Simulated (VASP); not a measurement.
# A VASP study of BaCoSO (LDA + U): structure first, properties next, part 6 of 9

How well does LDA + U reproduce what experiment finds for BaCoSO? The cell is relaxed first, and properties follow on it. The start is a computed cell from the Materials Project.

VASP 6.6.1, plane waves and PAW; the level of theory is named at each step.

Still holding for the runs below: The magnetic state follows from one typed start and may not be the lowest. The valence top and the conduction bottom belong to opposite spins.

So far, gap on the k-mesh (eV): step 2 (full relaxation (LDA + U)) 1.15. The relaxed cell has a, b, c = 3.925, 12.528, 6.003 Å (conventional setting).

## 6. Total and projected DOS (LDA + U)

Level of this step: LDA, DFT+U (Co d 5 eV), spin-polarised from a ferromagnetic start; plane waves and PAW (Ba_sv, Co, S, O) (VASP).

A density of states needs more k-points than a total energy; ISMEAR = -5 takes tetrahedra, and LORBIT projects the states on the PAW spheres. The mesh is finer than in the run before.

The input, INCAR:

```
SYSTEM = BaCoSO
PREC = Accurate
ENCUT = 520
EDIFF = 1E-06
NELM = 100
ISMEAR = -5
SIGMA = 0.05
LREAL = .FALSE.
ALGO = Normal
GGA = CA
NBANDS = 59
ISPIN = 2
MAGMOM = 0.007 0.007 2.621 2.621 0.074 0.074 0.15 0.15
LDAU = .TRUE.
LDAUTYPE = 2
LDAUL = -1 2 -1 -1
LDAUU = 0 5 0 0
LDAUJ = 0 0 0 0
LDAUPRINT = 1
LASPH = .TRUE.
LMAXMIX = 4
LORBIT = 11
LWAVE = .FALSE.
LCHARG = .FALSE.
KPAR = 4
NEDOS = 2001
```

The input, POSCAR:

```
BaCoSO
1.0
    3.9254967528      0.0000000000      0.0000000000
    0.0000000000      0.0000000000      6.0033895873
    1.9627483764     -6.2641954150      0.0000000000
Ba Co S O
2 2 2 2
Direct
    0.3872647693      0.2500000000      0.2254704613
    0.6127352307      0.7500000000      0.7745295387
    0.0948693105      0.2500000000      0.8102613790
    0.9051306895      0.7500000000      0.1897386210
    0.6917179305      0.2500000000      0.6165641390
    0.3082820695      0.7500000000      0.3834358610
    0.0000000000      0.5000000000      0.0000000000
    0.0000000000      0.0000000000      0.0000000000
```

The input, KPOINTS:

```
Automatic mesh
0
Gamma
8 5 8
0 0 0
```

The projector-augmented-wave data sets are Ba_sv, Co, S and O (LDA family, release 64).

Run with:

```console
$ mpirun -np 4 vasp_std
```

The program printed:

```text
[... set-up lines as in an earlier step ...]
 entering main loop
       N       E                     dE             d eps       ncg     rms          rms(c)
DAV:   1     0.533893665715E+03    0.53389E+03   -0.25000E+04 14868   0.103E+03
DAV:   2     0.132524138586E+02   -0.52064E+03   -0.46946E+03 15584   0.275E+02
DAV:   3    -0.503489568462E+02   -0.63601E+02   -0.61055E+02 17774   0.106E+02
DAV:   4    -0.535520760416E+02   -0.32031E+01   -0.31675E+01 20922   0.211E+01
DAV:   5    -0.536688729297E+02   -0.11680E+00   -0.11665E+00 20440   0.368E+00    0.274E+01
DAV:   6    -0.527491777125E+02    0.91970E+00   -0.65125E+01 21037   0.831E+01    0.478E+01
DAV:   7    -0.466114226427E+02    0.61378E+01   -0.27729E+01 19748   0.596E+01    0.126E+01
DAV:   8    -0.476790993833E+02   -0.10677E+01   -0.60865E+00 21152   0.117E+01    0.871E+00
DAV:   9    -0.481905127221E+02   -0.51141E+00   -0.37409E+00 23060   0.101E+01    0.309E+00
DAV:  10    -0.484375033815E+02   -0.24699E+00   -0.44232E-01 20479   0.504E+00    0.150E+00
DAV:  11    -0.484583483797E+02   -0.20845E-01   -0.62659E-02 19716   0.135E+00    0.924E-01
DAV:  12    -0.484769455347E+02   -0.18597E-01   -0.18801E-02 20760   0.888E-01    0.421E-01
DAV:  13    -0.484799222493E+02   -0.29767E-02   -0.48500E-03 19501   0.354E-01    0.278E-01
DAV:  14    -0.484806057846E+02   -0.68354E-03   -0.68630E-04 19442   0.204E-01    0.165E-01
DAV:  15    -0.484810475217E+02   -0.44174E-03   -0.83851E-04 21790   0.298E-01    0.402E-02
DAV:  16    -0.484810870414E+02   -0.39520E-04   -0.34933E-04 19030   0.860E-02    0.326E-02
DAV:  17    -0.484810875832E+02   -0.54184E-06   -0.19753E-05 20928   0.267E-02    0.190E-02
DAV:  18    -0.484810885617E+02   -0.97850E-06   -0.68011E-06 18540   0.137E-02
   1 F= -.48481089E+02 E0= -.48481089E+02  d E =0.000000E+00  mag=     6.0002
```

Elapsed: 3.2 min, on 4 MPI ranks of Intel Xeon 6975P-C (Granite Rapids), shared host; peak memory 3.1 GiB.

OUTCAR, selected parts (step 6):

```text
   k-points           NKPTS =     63   k-points in BZ     NKDIM =     63   number of bands    NBANDS=     59

   NELECT =      62.0000    total number of electrons

atom =   3  type =  2  l = 2

 onsite density matrix

spin component  1

  0.9794 -0.0000 -0.0000 -0.0000 -0.0000
 -0.0000  0.9967 -0.0000 -0.0000  0.0000
 -0.0000 -0.0000  0.9862  0.0000 -0.0040
 -0.0000 -0.0000  0.0000  0.9704  0.0000
 -0.0000  0.0000 -0.0040  0.0000  0.9657

spin component  2

  0.1382  0.0000  0.0000  0.0000  0.0000
  0.0000  0.1563  0.0000  0.0000 -0.0000
  0.0000  0.0000  0.2786 -0.0000  0.2931
  0.0000  0.0000 -0.0000  0.9540  0.0000
  0.0000 -0.0000  0.2931  0.0000  0.8165

 occupancies and eigenvectors

  o =  0.1382  v =  0.0000  0.0000  0.0000  0.0000  0.0000  1.0000  0.0000  0.0000  0.0000  0.0000      0.0000  0.0000  0.0000  0.0000  0.0000  0.0000  0.0000  0.0000  0.0000  0.0000
  o =  0.1497  v =  0.0000  0.0000  0.0000  0.0000  0.0000  0.0000 -0.0000  0.9154  0.0000 -0.4025      0.0000  0.0000  0.0000  0.0000  0.0000  0.0000  0.0000  0.0000  0.0000  0.0000
  o =  0.1563  v =  0.0000  0.0000  0.0000  0.0000  0.0000  0.0000 -1.0000 -0.0000  0.0000  0.0000      0.0000  0.0000  0.0000  0.0000  0.0000  0.0000  0.0000  0.0000  0.0000  0.0000
  o =  0.9453  v =  0.0000  0.0000  0.0000  0.0000  0.0000  0.0000 -0.0000 -0.4025  0.0000 -0.9154      0.0000  0.0000  0.0000  0.0000  0.0000  0.0000  0.0000  0.0000  0.0000  0.0000
  o =  0.9540  v =  0.0000  0.0000  0.0000  0.0000  0.0000  0.0000  0.0000  0.0000  1.0000  0.0000      0.0000  0.0000  0.0000  0.0000  0.0000  0.0000  0.0000  0.0000  0.0000  0.0000
  o =  0.9649  v =  0.0000  0.0000  0.1849 -0.0000  0.9828  0.0000  0.0000  0.0000  0.0000  0.0000      0.0000  0.0000  0.0000  0.0000  0.0000  0.0000  0.0000  0.0000  0.0000  0.0000
  o =  0.9704  v =  0.0000  0.0000 -0.0000 -1.0000 -0.0000  0.0000  0.0000  0.0000  0.0000  0.0000      0.0000  0.0000  0.0000  0.0000  0.0000  0.0000  0.0000  0.0000  0.0000  0.0000
  o =  0.9794  v =  1.0000  0.0000  0.0000  0.0000  0.0000  0.0000  0.0000  0.0000  0.0000  0.0000      0.0000  0.0000  0.0000  0.0000  0.0000  0.0000  0.0000  0.0000  0.0000  0.0000
  o =  0.9870  v =  0.0000 -0.0000 -0.9828  0.0000  0.1849  0.0000  0.0000  0.0000  0.0000  0.0000      0.0000  0.0000  0.0000  0.0000  0.0000  0.0000  0.0000  0.0000  0.0000  0.0000
  o =  0.9967  v =  0.0000  1.0000 -0.0000  0.0000  0.0000  0.0000  0.0000  0.0000  0.0000  0.0000      0.0000  0.0000  0.0000  0.0000  0.0000  0.0000  0.0000  0.0000  0.0000  0.0000

atom =   4  type =  2  l = 2

 onsite density matrix

spin component  1

spin component  2

  0.1382  0.0000  0.0000  0.0000  0.0000
  0.0000  0.1563 -0.0000  0.0000 -0.0000
  0.0000 -0.0000  0.2786 -0.0000  0.2931
  0.0000  0.0000 -0.0000  0.9540  0.0000
  0.0000 -0.0000  0.2931  0.0000  0.8165

 occupancies and eigenvectors

  o =  0.1382  v =  0.0000  0.0000  0.0000  0.0000  0.0000  1.0000  0.0000  0.0000  0.0000  0.0000      0.0000  0.0000  0.0000  0.0000  0.0000  0.0000  0.0000  0.0000  0.0000  0.0000
  o =  0.1497  v =  0.0000  0.0000  0.0000  0.0000  0.0000  0.0000  0.0000 -0.9154  0.0000  0.4025      0.0000  0.0000  0.0000  0.0000  0.0000  0.0000  0.0000  0.0000  0.0000  0.0000
  o =  0.1563  v =  0.0000  0.0000  0.0000  0.0000  0.0000  0.0000  1.0000  0.0000 -0.0000 -0.0000      0.0000  0.0000  0.0000  0.0000  0.0000  0.0000  0.0000  0.0000  0.0000  0.0000
  o =  0.9453  v =  0.0000  0.0000  0.0000  0.0000  0.0000  0.0000  0.0000  0.4025  0.0000  0.9154      0.0000  0.0000  0.0000  0.0000  0.0000  0.0000  0.0000  0.0000  0.0000  0.0000
  o =  0.9540  v =  0.0000  0.0000  0.0000  0.0000  0.0000  0.0000  0.0000  0.0000 -1.0000  0.0000      0.0000  0.0000  0.0000  0.0000  0.0000  0.0000  0.0000  0.0000  0.0000  0.0000
  o =  0.9649  v =  0.0000  0.0000  0.1849 -0.0000  0.9828  0.0000  0.0000  0.0000  0.0000  0.0000      0.0000  0.0000  0.0000  0.0000  0.0000  0.0000  0.0000  0.0000  0.0000  0.0000
  o =  0.9704  v =  0.0000 -0.0000 -0.0000 -1.0000 -0.0000  0.0000  0.0000  0.0000  0.0000  0.0000      0.0000  0.0000  0.0000  0.0000  0.0000  0.0000  0.0000  0.0000  0.0000  0.0000
  o =  0.9794  v =  1.0000  0.0000  0.0000  0.0000  0.0000  0.0000  0.0000  0.0000  0.0000  0.0000      0.0000  0.0000  0.0000  0.0000  0.0000  0.0000  0.0000  0.0000  0.0000  0.0000
  o =  0.9870  v =  0.0000 -0.0000 -0.9828  0.0000  0.1849  0.0000  0.0000  0.0000  0.0000  0.0000      0.0000  0.0000  0.0000  0.0000  0.0000  0.0000  0.0000  0.0000  0.0000  0.0000
  o =  0.9967  v =  0.0000  1.0000 -0.0000 -0.0000 -0.0000  0.0000  0.0000  0.0000  0.0000  0.0000      0.0000  0.0000  0.0000  0.0000  0.0000  0.0000  0.0000  0.0000  0.0000  0.0000

 E-fermi :   4.0625

 spin component 1
 k-point     1 :       0.0000    0.0000    0.0000
  band No.  band energies     occupation
    ...
     30       2.5046      1.00000
     31       2.5783      1.00000
     32       3.6816      1.00000
     33       3.8775      1.00000
     34       4.0540      1.00000
     35       6.9474      0.00000
     36       7.2826      0.00000
     37       7.5413      0.00000
     38       8.1195      0.00000
     39       8.9591      0.00000
    ...

 k-point     2 :       0.1250    0.0000    0.0000
  band No.  band energies     occupation
    ...
     30       2.5348      1.00000
     31       2.5947      1.00000
     32       3.2791      1.00000
     33       3.5453      1.00000
     34       3.9612      1.00000
     35       7.4516      0.00000
     36       7.6468      0.00000
     37       8.0353      0.00000
     38       8.3076      0.00000
     39       8.8360      0.00000
    ...

  Total       -0.0022064     -0.0161716     -0.0134488      0.0000000      0.0000000      0.0000000
  in kB       -0.0239466     -0.1755120     -0.1459612      0.0000000      0.0000000      0.0000000
  external PRESSURE =      -0.1151400 kB  Pullay stress =       0.0000000 kB

 POSITION                                       TOTAL-FORCE (eV/Angst)
 -----------------------------------------------------------------------------------
      1.96275     -1.41239      1.50085         0.000000      0.009658      0.000000
      3.92550     -4.85180      4.50254        -0.000000     -0.009658      0.000000
      1.96275     -5.07564      1.50085         0.000000     -0.004643      0.000000
      3.92550     -1.18856      4.50254         0.000000      0.004643      0.000000
      3.92550     -3.86228      1.50085         0.000000     -0.008674      0.000000
      1.96275     -2.40192      4.50254        -0.000000      0.008674      0.000000
      0.00000      0.00000      3.00169        -0.000000      0.000000      0.000000
      0.00000      0.00000      0.00000         0.000000      0.000000      0.000000
 -----------------------------------------------------------------------------------
    total drift:                               -0.000000     -0.000000      0.000000

  FREE ENERGIE OF THE ION-ELECTRON SYSTEM (eV)
  ---------------------------------------------------
  free  energy   TOTEN  =       -48.4810885617 eV

  energy  without entropy=      -48.4810885617  energy(sigma->0) =      -48.48108856

[... 8 parts as in an earlier step ...]

[... 14 further parts left out ...]
```

Numbers from this step:

- irreducible k-points: 63
- Fermi energy: 4.062 eV
- pressure: -0.01151 GPa
- least direct gap at k: -0.375, 0, 0.25
- gap on the k-mesh: 1.107 eV
- least direct gap on the k-mesh: 1.337 eV

The density of states has structure finer than the step of the table below, so its rows give means over 0.5 eV, whole bins alone (the curve runs from -12.0 to 5.29 eV). Peaks (eV: height): total down -11.70: 11.3, -4.01: 7.00, -2.48: 7.86, -1.03: 5.69; total up -11.79: 10.5, -5.28: 7.08, -4.92: 7.98, -4.74: 7.07; Co d up -5.91: 4.88, -5.28: 5.45, -4.92: 6.33, -4.74: 5.62; Co d down -3.83: 2.39, -3.20: 1.75, -1.03: 2.21, 2.13: 3.41; O p up -6.82: 1.44, -6.54: 1.51, -2.84: 1.51, -1.94: 1.77.

States under -12.0 eV and over 5.3 eV are left out. Density of states against energy, zero at the valence-band top; means over each step; 7 of 21 lines; values in states/eV/cell:

| energy (eV) | total down | total up | Co d up | Co d down | O p up | O p down | S p up |
| --- | --- | --- | --- | --- | --- | --- | --- |
| -11.5 | 4.70 | 4.43 | 0.0282 | 0.00965 | 0.0156 | 0.0146 | 0.0132 |
| -11.0 | 2.12 | 2.94 | 0.0707 | 0.0179 | 0.00775 | 0.00491 | 0.00871 |
| -10.5 | 1.78 | 0.647 | 0.0140 | 0.0138 | 0.00143 | 0.00391 | 0.00107 |
| -10.0 | 0 | 0 | 0 | 0 | 0 | 0 | 0 |
| -9.5 | 0 | 0 | 0 | 0 | 0 | 0 | 0 |
| -9.0 | 0 | 0 | 0 | 0 | 0 | 0 | 0 |
| -8.5 | 0 | 0 | 0 | 0 | 0 | 0 | 0 |
| -8.0 | 0 | 0 | 0 | 0 | 0 | 0 | 0 |
| -7.5 | 0 | 0 | 0 | 0 | 0 | 0 | 0 |
| -7.0 | 0 | 1.84 | 1.24 | 0 | 0.424 | 0 | 0.00185 |
| -6.5 | 0 | 2.16 | 1.24 | 0 | 0.547 | 0 | 0.00222 |
| -6.0 | 0 | 3.10 | 2.25 | 0 | 0.0964 | 0 | 0.241 |
| -5.5 | 0.380 | 3.71 | 2.64 | 0.0191 | 0.262 | 0.135 | 0.128 |
| -5.0 | 1.42 | 6.39 | 4.89 | 0.0890 | 0.332 | 0.572 | 0.185 |
| -4.5 | 1.61 | 3.86 | 2.81 | 0.327 | 0.170 | 0.529 | 0.166 |
| -4.0 | 5.44 | 1.33 | 0.440 | 1.90 | 0.146 | 1.49 | 0.154 |
| -3.5 | 3.29 | 1.24 | 0.226 | 1.14 | 0.230 | 0.578 | 0.171 |
| -3.0 | 3.62 | 3.30 | 0.387 | 1.04 | 0.822 | 0.478 | 0.488 |
| -2.5 | 4.96 | 2.99 | 0.545 | 1.07 | 0.797 | 0.748 | 0.382 |
| -2.0 | 3.24 | 4.21 | 0.754 | 0.646 | 1.25 | 0.818 | 0.580 |
| -1.5 | 3.21 | 3.32 | 0.547 | 1.14 | 0.684 | 0.558 | 0.781 |
| -1.0 | 3.86 | 4.41 | 0.795 | 1.47 | 0.872 | 0.496 | 1.15 |
| -0.5 | 0.932 | 2.04 | 0.405 | 0.337 | 0.425 | 0.103 | 0.547 |
| 0.0 | 0.0187 | 0.115 | 0.0212 | 0.00655 | 0.0260 | 0.00218 | 0.0340 |
| 0.5 | 0 | 0 | 0 | 0 | 0 | 0 | 0 |
| 1.0 | 0.340 | 0 | 0 | 0.231 | 0 | 0.00284 | 0 |
| 1.5 | 2.88 | 0 | 0 | 1.92 | 0 | 0.0568 | 0 |
| 2.0 | 3.84 | 0.0209 | 0.00121 | 2.76 | 1.3e-4 | 0.164 | 5.0e-4 |
| 2.5 | 3.87 | 0.173 | 0.00992 | 2.59 | 0.00274 | 0.238 | 0.00520 |
| 3.0 | 1.07 | 0.425 | 0.0200 | 0.667 | 0.00915 | 0.0751 | 0.0125 |
| 3.5 | 0.513 | 1.35 | 0.0482 | 0.140 | 0.0379 | 0.0196 | 0.0363 |
| 4.0 | 1.82 | 2.60 | 0.0735 | 0.266 | 0.0909 | 0.0663 | 0.0689 |
| 4.5 | 2.82 | 3.48 | 0.103 | 0.262 | 0.172 | 0.118 | 0.119 |
| 5.0 | 3.80 | 2.86 | 0.0567 | 0.309 | 0.139 | 0.174 | 0.114 |

The gap on this mesh is 1.11 eV. In the top eV of the valence band the largest shares in the PAW spheres are Co d 26 %, S p 25 % and O p 17 %; in the lowest eV of the conduction band, Co d 69 %. The rest lies in smaller channels or between the spheres.

[end of part 6 of 9]

[Lines on the potential files, build, host, timing and source positions are cut from VASP's logs without a mark.]

[Logs are printed without paths, hosts, clocks, repeated set-up lines and the standing remarks that a program may print on its own settings, such as how far it seeks lower states.]

[Hosts, paths, dates, database ids (printed as entryN), source tags and the programs' standing remarks are cut or masked in the printed files.]

[A measured line is paired with the nearest computed mode of its activity, which favours agreement.]

[In band tables of VASP the shares of atoms and orbitals are scaled to a sum of 1 inside the atoms' spheres.]
